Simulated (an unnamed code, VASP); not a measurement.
# MgGeP2: VASP beside the unnamed code

```
CELL_PARAMETERS angstrom
-2.87964 2.87964 5.31203
2.87964 -2.87964 5.31203
2.87964 2.87964 -5.31203
ATOMIC_POSITIONS crystal
Ge 0.75000 0.25000 0.50000
Ge 0.00000 0.00000 0.00000
P 0.65544 0.12500 0.03044
P 0.09456 0.62500 0.96956
P 0.37500 0.34456 0.46956
P 0.87500 0.90544 0.53044
Mg 0.25000 0.75000 0.50000
Mg 0.50000 0.50000 0.00000
```

Change from the starting cell: strain = 0.0.

Alike in both runs: task relaxation of the atoms; functional PBE; k mesh 5 × 5 × 5; occupations fermi-dirac, width 0.05 eV; no spin polarisation.

```csv
,VASP,unnamed code
version,VASP 6.6.1,unnamed code
potentials or method,"VASP PAW PBE potentials, release 64 (Ge_d, P, Mg)",unnamed-code PAW
plane-wave cutoff (eV),520,420
valence electrons in the cell,52,68
```

```tsv
	VASP	unnamed code	unnamed code less VASP
gap on the k mesh at the Fermi level, each at its own relaxed structure (eV)	1.46	1.46	0.000
```

The two sets of potentials don't hold the same shells in valence.

Caveats: an odd mesh through Γ misses points on the zone boundary, where band edges often lie (VASP); odd divisions of the mesh miss points on the zone boundary, where band edges often lie, so the gap on the mesh can be too wide (unnamed code).

Cost of the runs:

|  | VASP | unnamed code |
| --- | --- | --- |
| wall time | not given | 5.6 s |
| run on | 1 core | 4 threads |
| processor | Intel Xeon Platinum 8375C (Ice Lake) | Intel Xeon 6975P-C (Granite Rapids) |
| launch command | `mpirun -np 1 vasp_std > vasp.out` | `dft run input.yaml --threads 4 --pin off --max-ram 11264MiB --backend cpu --events-out ev --progress --plain --runs-dir out` |

Each run was timed once on a shared host, so it is rough. The unnamed code's time covers its whole relaxation, of 3 steps. The unnamed code was a development build. These times show the scale of the cost.
